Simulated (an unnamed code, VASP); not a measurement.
# AlCo: VASP beside the unnamed code, part 2 of 2

Aim: how closely do two programs agree when they are given the same cell, functional and k mesh? The cell is taken from a series of runs on this material, whose earlier steps may have relaxed, scaled, displaced or heated it; both programs get it as it stands.

VASP 6.6.1 and the unnamed code.

So far: The structure; the unnamed code: zone-centre phonons, LDA.

**3. VASP: zone-centre phonons, LDA**

Level of this step: LDA, no spin polarisation; plane waves and PAW (Al, Co) (VASP).

The same cell, functional (in two slightly different forms), mesh and smearing now go to VASP, with its own data sets.

Lines of VASP's logs that name or quote its potential files are left out.

Input file INCAR:

```
SYSTEM = AlCo
PREC = Accurate
ENCUT = 600
EDIFF = 1E-08
NELM = 120
ISMEAR = 1
SIGMA = 0.2
LREAL = .FALSE.
ALGO = Normal
GGA = CA
NBANDS = 12
LASPH = .TRUE.
LORBIT = 11
LWAVE = .FALSE.
LCHARG = .FALSE.
ISIF = 2
IBRION = 8
GGA_COMPAT = .FALSE.
KPAR = 2
```

Input file POSCAR:

```
AlCo
1.0
    2.7654008516      0.0000000000      0.0000000000
    0.0000000000      2.7654008516      0.0000000000
    0.0000000000      0.0000000000      2.8221528379
Al Co
1 1
Direct
    0.0000000000      0.0000000000      0.0000000000
    0.5000000000      0.5000000000      0.5000000000
```

Input file KPOINTS:

```
Automatic mesh
0
Gamma
16 16 16
0 0 0
```

Potentials, in the order of the species: Al and Co (LDA family, release 64).

Run with:

```sh
> mpirun -np 2 vasp_std
```

Numbers of over 12 decimals in the logs are rounded to 6 here.

What it wrote:

```text
[banner, memory and clock lines left out]
running    2 mpi-ranks, on    1 nodes
 distrk:  each k-point on    1 cores,    2 groups
 distr:  one band on    1 cores,    1 groups

 POSCAR found type information on POSCAR AlCo
 POSCAR found :  2 types and       2 ions
 LDA part: xc-table for (Slater(with rela. corr.)+CA(PZ))
 , standard interpolation
 POSCAR, INCAR and KPOINTS ok, starting setup
 FFT: planning ... GRIDC
 FFT: planning ... GRID_SOFT
 FFT: planning ... GRID
 WAVECAR not read
 entering main loop
       N       E                     dE             d eps       ncg     rms          rms(c)
DAV:   1     0.394357226002E+02    0.39436E+02   -0.59695E+03  9836   0.122E+03
DAV:   2    -0.135773507785E+02   -0.53013E+02   -0.48969E+02  9976   0.195E+02
DAV:   3    -0.153438395306E+02   -0.17665E+01   -0.17484E+01 11828   0.418E+01
DAV:   4    -0.153695649833E+02   -0.25725E-01   -0.25714E-01 10876   0.450E+00
DAV:   5    -0.153703244372E+02   -0.75945E-03   -0.75942E-03 11928   0.848E-01    0.129E+01
DAV:   6    -0.175250813841E+02   -0.21548E+01   -0.54900E+01 10876   0.105E+02    0.161E+01
DAV:   7    -0.137605804352E+02    0.37645E+01   -0.25801E+01 10920   0.671E+01    0.203E+00
DAV:   8    -0.137181210145E+02    0.42459E-01   -0.18565E-01 10684   0.355E+00    0.112E+00
DAV:   9    -0.137037429792E+02    0.14378E-01   -0.20394E-02 13388   0.183E+00    0.292E-01
DAV:  10    -0.137032546307E+02    0.48835E-03   -0.38377E-04 11108   0.163E-01    0.139E-01
DAV:  11    -0.137032382348E+02    0.16396E-04   -0.15467E-05 12344   0.351E-02    0.934E-03
DAV:  12    -0.137032372104E+02    0.10244E-05   -0.16088E-06 12408   0.132E-02    0.675E-03
DAV:  13    -0.137032371747E+02    0.35710E-07   -0.11294E-07 11200   0.336E-03    0.183E-03
DAV:  14    -0.137032371713E+02    0.33624E-08   -0.59921E-09  6580   0.107E-03
   1 F= -.13703237E+02 E0= -.13703499E+02  d E =0.785393E-03
 Linear response reoptimize wavefunctions to high precision
DAV:   1    -0.137032371711E+02    0.18304E-09   -0.12004E-09  7776   0.318E-04
DAV:   2    -0.137032371711E+02   -0.16030E-10   -0.15690E-10  5500   0.157E-04
 Linear response DOF=           4
 Linear response progress:
  Degree of freedom:   1/  4
       N       E                     dE             d eps       ncg     rms          rms(c)
RMM:   1    -0.598451485233E-02   -0.59845E-02    0.60694E-04 38399   0.641E-01
RMM:   2    -0.565625880000E-02    0.32826E-03   -0.64844E-05 25702   0.228E-01    0.612E-02
RMM:   3    -0.563823421804E-02    0.18025E-04   -0.11518E-04 28309   0.851E-02    0.301E-02
RMM:   4    -0.571004562886E-02   -0.71811E-04   -0.46558E-05 28291   0.510E-02    0.577E-03
RMM:   5    -0.571515284628E-02   -0.51072E-05   -0.35673E-06 29118   0.127E-02    0.226E-03
RMM:   6    -0.571622308516E-02   -0.10702E-05   -0.18844E-07 27634   0.354E-03    0.102E-03
RMM:   7    -0.571633230729E-02   -0.10922E-06   -0.16983E-08 26497   0.195E-03    0.535E-04
RMM:   8    -0.571646733364E-02   -0.13503E-06   -0.64660E-09 31111   0.588E-04    0.281E-04
RMM:   9    -0.571659111451E-02   -0.12378E-06   -0.85250E-10 31389   0.175E-04    0.109E-05
RMM:  10    -0.571658552263E-02    0.55919E-08    0.69524E-11 31166   0.483E-05    0.196E-05
 first order change of Fermi-energy   0.54211E-04
 force on displaced ion       1 direction 1 :  -8.499   0.000   0.000
 Linear response progress:
  Degree of freedom:   2/  4
       N       E                     dE             d eps       ncg     rms          rms(c)
RMM:   1    -0.635775048561E-02   -0.63578E-02    0.23588E-03 21259   0.680E-01
RMM:   2    -0.602989649571E-02    0.32785E-03   -0.35953E-05 14164   0.251E-01    0.653E-02
RMM:   3    -0.600471637957E-02    0.25180E-04   -0.15099E-04 15699   0.962E-02    0.312E-02
RMM:   4    -0.607968867093E-02   -0.74972E-04   -0.52979E-05 15656   0.546E-02    0.620E-03
RMM:   5    -0.608544318410E-02   -0.57545E-05   -0.38037E-06 16071   0.136E-02    0.248E-03
RMM:   6    -0.608649941644E-02   -0.10562E-05   -0.19924E-07 14730   0.464E-03    0.144E-03
RMM:   7    -0.608665057654E-02   -0.15116E-06   -0.48904E-08 14380   0.264E-03    0.568E-04
RMM:   8    -0.608669242175E-02   -0.41845E-07   -0.73169E-09 17195   0.745E-04    0.305E-04
RMM:   9    -0.608686265986E-02   -0.17024E-06   -0.40908E-10 17461   0.193E-04    0.187E-05
RMM:  10    -0.608684697175E-02    0.15688E-07   -0.22627E-10 17452   0.462E-05    0.212E-05
RMM:  11    -0.608685298415E-02   -0.60124E-08    0.38192E-11 17069   0.158E-05    0.370E-06
 first order change of Fermi-energy  -0.55447E-04
 force on displaced ion       1 direction 3 :   0.000  -0.000  -8.595
 Linear response progress:
  Degree of freedom:   3/  4
       N       E                     dE             d eps       ncg     rms          rms(c)
RMM:   1    -0.169251544185E+00   -0.16925E+00   -0.10408E-01 25986   0.263E+00
RMM:   2    -0.169069789915E+00    0.18175E-03   -0.28796E-03 26237   0.560E-01    0.165E-01
RMM:   3    -0.168995366321E+00    0.74424E-04   -0.19932E-04 27661   0.118E-01    0.988E-02
RMM:   4    -0.169343592315E+00   -0.34823E-03   -0.20509E-04 29389   0.107E-01    0.692E-03
RMM:   5    -0.169317571117E+00    0.26021E-04   -0.55108E-06 30196   0.238E-02    0.499E-03
RMM:   6    -0.169308613747E+00    0.89574E-05   -0.37857E-07 27276   0.717E-03    0.377E-03
RMM:   7    -0.169285677286E+00    0.22936E-04   -0.87160E-08 25961   0.400E-03    0.203E-04
RMM:   8    -0.169283476461E+00    0.22008E-05   -0.26589E-08 31725   0.113E-03    0.725E-05
RMM:   9    -0.169283603075E+00   -0.12661E-06   -0.56803E-09 31841   0.296E-04    0.370E-05
RMM:  10    -0.169283664004E+00   -0.60929E-07   -0.32483E-09 32712   0.969E-05    0.729E-06
RMM:  11    -0.169283671870E+00   -0.78659E-08   -0.11017E-09 32610   0.409E-05    0.370E-06
 first order change of Fermi-energy   0.12469E-02
 force on displaced ion       2 direction 1 :  -8.498   0.000   0.000
 Linear response progress:
  Degree of freedom:   4/  4
       N       E                     dE             d eps       ncg     rms          rms(c)
RMM:   1    -0.170201773915E+00   -0.17020E+00   -0.10591E-01 14452   0.262E+00
RMM:   2    -0.169789052240E+00    0.41272E-03   -0.28736E-03 14538   0.565E-01    0.165E-01
RMM:   3    -0.169749889924E+00    0.39162E-04   -0.20577E-04 15297   0.117E-01    0.980E-02
RMM:   4    -0.170128883033E+00   -0.37899E-03   -0.18466E-04 16310   0.101E-01    0.779E-03
RMM:   5    -0.170107808347E+00    0.21075E-04   -0.61126E-06 16528   0.259E-02    0.651E-03
RMM:   6    -0.170100454338E+00    0.73540E-05   -0.76563E-07 14530   0.110E-02    0.360E-03
RMM:   7    -0.170078142195E+00    0.22312E-04   -0.18462E-07 16912   0.354E-03    0.400E-04
RMM:   8    -0.170075527438E+00    0.26148E-05   -0.74201E-09 17386   0.927E-04    0.120E-04
RMM:   9    -0.170075083815E+00    0.44362E-06   -0.28036E-09 17656   0.262E-04    0.333E-05
RMM:  10    -0.170075022095E+00    0.61720E-07   -0.20895E-10 17452   0.900E-05    0.169E-05
RMM:  11    -0.170075017505E+00    0.45896E-08   -0.33943E-10 16330   0.482E-05    0.139E-06
 first order change of Fermi-energy   0.36001E-02
 force on displaced ion       2 direction 3 :   0.000   0.000  -8.593
 Linear response finished
```

From OUTCAR (step 3):

```text
ion  position               nearest neighbor table
   1  0.000  0.000  0.000-   2 2.41   2 2.41   2 2.41   2 2.41   2 2.41   2 2.41   2 2.41   2 2.41

  LATTYP: Found a simple tetragonal cell.
 ALAT       =     2.7654008516
 C/A-ratio  =     1.0205221555

 Subroutine GETGRP returns: Found 16 space group operations
 (whereof 16 operations were pure point group operations)

The static configuration has the point symmetry D_4h.

 Found    405 irreducible k-points:

   k-points           NKPTS =    405   k-points in BZ     NKDIM =    405   number of bands    NBANDS=     12

   dimension x,y,z NGX =    24 NGY =   24 NGZ =   24
   dimension x,y,z NGXF=    48 NGYF=   48 NGZF=   48

   ENCUT  =  600.0 eV  44.10 Ry    6.64 a.u.   5.52  5.52  5.64*2*pi/ulx,y,z

   NELECT =      12.0000    total number of electrons

 k-points in reciprocal lattice and weights: Automatic mesh
   0.00000000  0.00000000  0.00000000       0.000
   0.06250000  0.00000000  0.00000000       0.001
   0.12500000  0.00000000  0.00000000       0.001
   0.18750000  0.00000000  0.00000000       0.001
   0.25000000  0.00000000  0.00000000       0.001
   0.31250000  0.00000000  0.00000000       0.001
   0.37500000  0.00000000  0.00000000       0.001
   0.43750000  0.00000000  0.00000000       0.001
   0.50000000  0.00000000  0.00000000       0.000
[...]
0.50000000  0.43750000  0.50000000       0.001
   0.50000000  0.50000000  0.50000000       0.000

 average (electrostatic) potential at core
       1 -66.4711       2 -76.8344

  Total        0.4860611      0.4860611      0.0488391      0.0000000     -0.0000000      0.0000000
  in kB       36.0831709     36.0831709      3.6256112      0.0000000     -0.0000000      0.0000000
  external PRESSURE =      25.2639843 kB  Pullay stress =       0.0000000 kB

  energy-cutoff  :      600.00
  volume of cell :       21.58
      direct lattice vectors                 reciprocal lattice vectors
     2.765400852  0.000000000  0.000000000     0.361611229  0.000000000  0.000000000
     0.000000000  2.765400852  0.000000000     0.000000000  0.361611229  0.000000000
     0.000000000  0.000000000  2.822152838     0.000000000  0.000000000  0.354339420

 POSITION                                       TOTAL-FORCE (eV/Angst)
 -----------------------------------------------------------------------------------
      0.00000      0.00000      0.00000         0.000000      0.000000      0.000000
      1.38270      1.38270      1.41108         0.000000      0.000000      0.000000
 -----------------------------------------------------------------------------------
    total drift:                                0.000000     -0.000000     -0.000000

 Eigenvectors and eigenvalues of the dynamical matrix
 ----------------------------------------------------

   1 f  =   10.653364 THz    66.937060 2PiTHz  355.357970 cm-1    44.058753 meV
             X         Y         Z           dx          dy          dz
      0.000000  0.000000  0.000000    -0.000000   -0.000000    0.828261
      1.382700  1.382700  1.411076     0.000000   -0.000000   -0.560342

   2 f  =   10.593619 THz    66.561674 2PiTHz  353.365109 cm-1    43.811670 meV
             X         Y         Z           dx          dy          dz
      0.000000  0.000000  0.000000     0.793036    0.238912    0.000000
      1.382700  1.382700  1.411076    -0.536550   -0.161642    0.000000

   3 f  =   10.593619 THz    66.561674 2PiTHz  353.365109 cm-1    43.811670 meV
             X         Y         Z           dx          dy          dz
      0.000000  0.000000  0.000000     0.238912   -0.793036   -0.000000
      1.382700  1.382700  1.411076    -0.161642    0.536550   -0.000000

   4 f/i=    0.000370 THz     0.002324 2PiTHz    0.012336 cm-1     0.001529 meV
             X         Y         Z           dx          dy          dz
      0.000000  0.000000  0.000000     0.005526    0.560342   -0.000000
      1.382700  1.382700  1.411076     0.008168    0.828202   -0.000000

   5 f/i=    0.000370 THz     0.002324 2PiTHz    0.012336 cm-1     0.001529 meV
             X         Y         Z           dx          dy          dz
      0.000000  0.000000  0.000000    -0.560342    0.005526   -0.000000
      1.382700  1.382700  1.411076    -0.828202    0.008168   -0.000000

   6 f/i=    0.000723 THz     0.004545 2PiTHz    0.024129 cm-1     0.002992 meV
             X         Y         Z           dx          dy          dz
      0.000000  0.000000  0.000000    -0.000000   -0.000000   -0.560342
      1.382700  1.382700  1.411076    -0.000000   -0.000000   -0.828261

 ELASTIC MODULI CONTR FROM IONIC RELAXATION (kBar)
 Direction    XX          YY          ZZ          XY          YZ          ZX
 --------------------------------------------------------------------------------
 XX           0.0000      0.0000      0.0000      0.0000      0.0000      0.0000
 YY           0.0000      0.0000      0.0000      0.0000      0.0000      0.0000
 ZZ           0.0000      0.0000      0.0000      0.0000      0.0000      0.0000
 XY           0.0000      0.0000      0.0000      0.0000      0.0000      0.0000
 YZ           0.0000      0.0000      0.0000      0.0000      0.0000      0.0000
 ZX           0.0000      0.0000      0.0000      0.0000      0.0000      0.0000
 --------------------------------------------------------------------------------
```

This run has no spin polarisation, so a moment on Co, if there is one, isn't seen.

**4. Differences**

Known differences besides the potentials themselves: the two LDA forms differ slightly; the data sets hold 20 valence electrons in the unnamed code (on its PAW soft_1 files) and 12 in VASP; the cutoff is 420 eV in the unnamed code and 600 eV in VASP; VASP's log shows a relativistic correction to its local exchange, the unnamed code's none. Total energies have different zeros and are not compared.

The two programs side by side:

```
                  quantity  unnamed  VASP  difference
optical mode 1 to 2 (cm⁻¹)   351.2  353.4     -0.62 %
     optical mode 3 (cm⁻¹)   353.0  355.4     -0.67 %
```

Modes are paired by rising frequency, not by their patterns, so a pair may set unlike modes beside each other; they are those without the splitting of longitudinal modes.

**5. Outcome**

| Quantity | Value |
| --- | --- |
| r.m.s. difference of the optical zone-centre modes, each program's sorted by frequency (zone-centre phonons, LDA) | 2.3 cm⁻¹ |
| difference in optical mode 3 (zone-centre phonons, LDA) | -0.7 % |

The r.m.s. difference of the optical zone-centre modes, each program's sorted by frequency is 2.3 cm⁻¹ (zone-centre phonons, LDA). The data sets hold unlike numbers of valence electrons (20 in the unnamed code and 12 in VASP), so part of the differences may come from the potentials. Among the rows given in per cent, the largest difference of the zone-centre phonons, LDA pair is in optical mode 3, -0.7 %. Such differences can come from data sets, numerical settings and the points named under the comparisons, not from the functional's error against experiment.

[Lines on the potential files, build, host, timing and source positions are cut from VASP's logs without a mark.]

[Logs are printed without paths, hosts, clocks, repeated set-up lines and the standing remarks that a program may print on its own settings, such as how far it seeks lower states.]

[Hosts, paths, dates, database ids (printed as entryN), source tags and the programs' standing remarks are cut or masked in the printed files.]

[VASP runs that did not converge can be left out without a line of their own.]
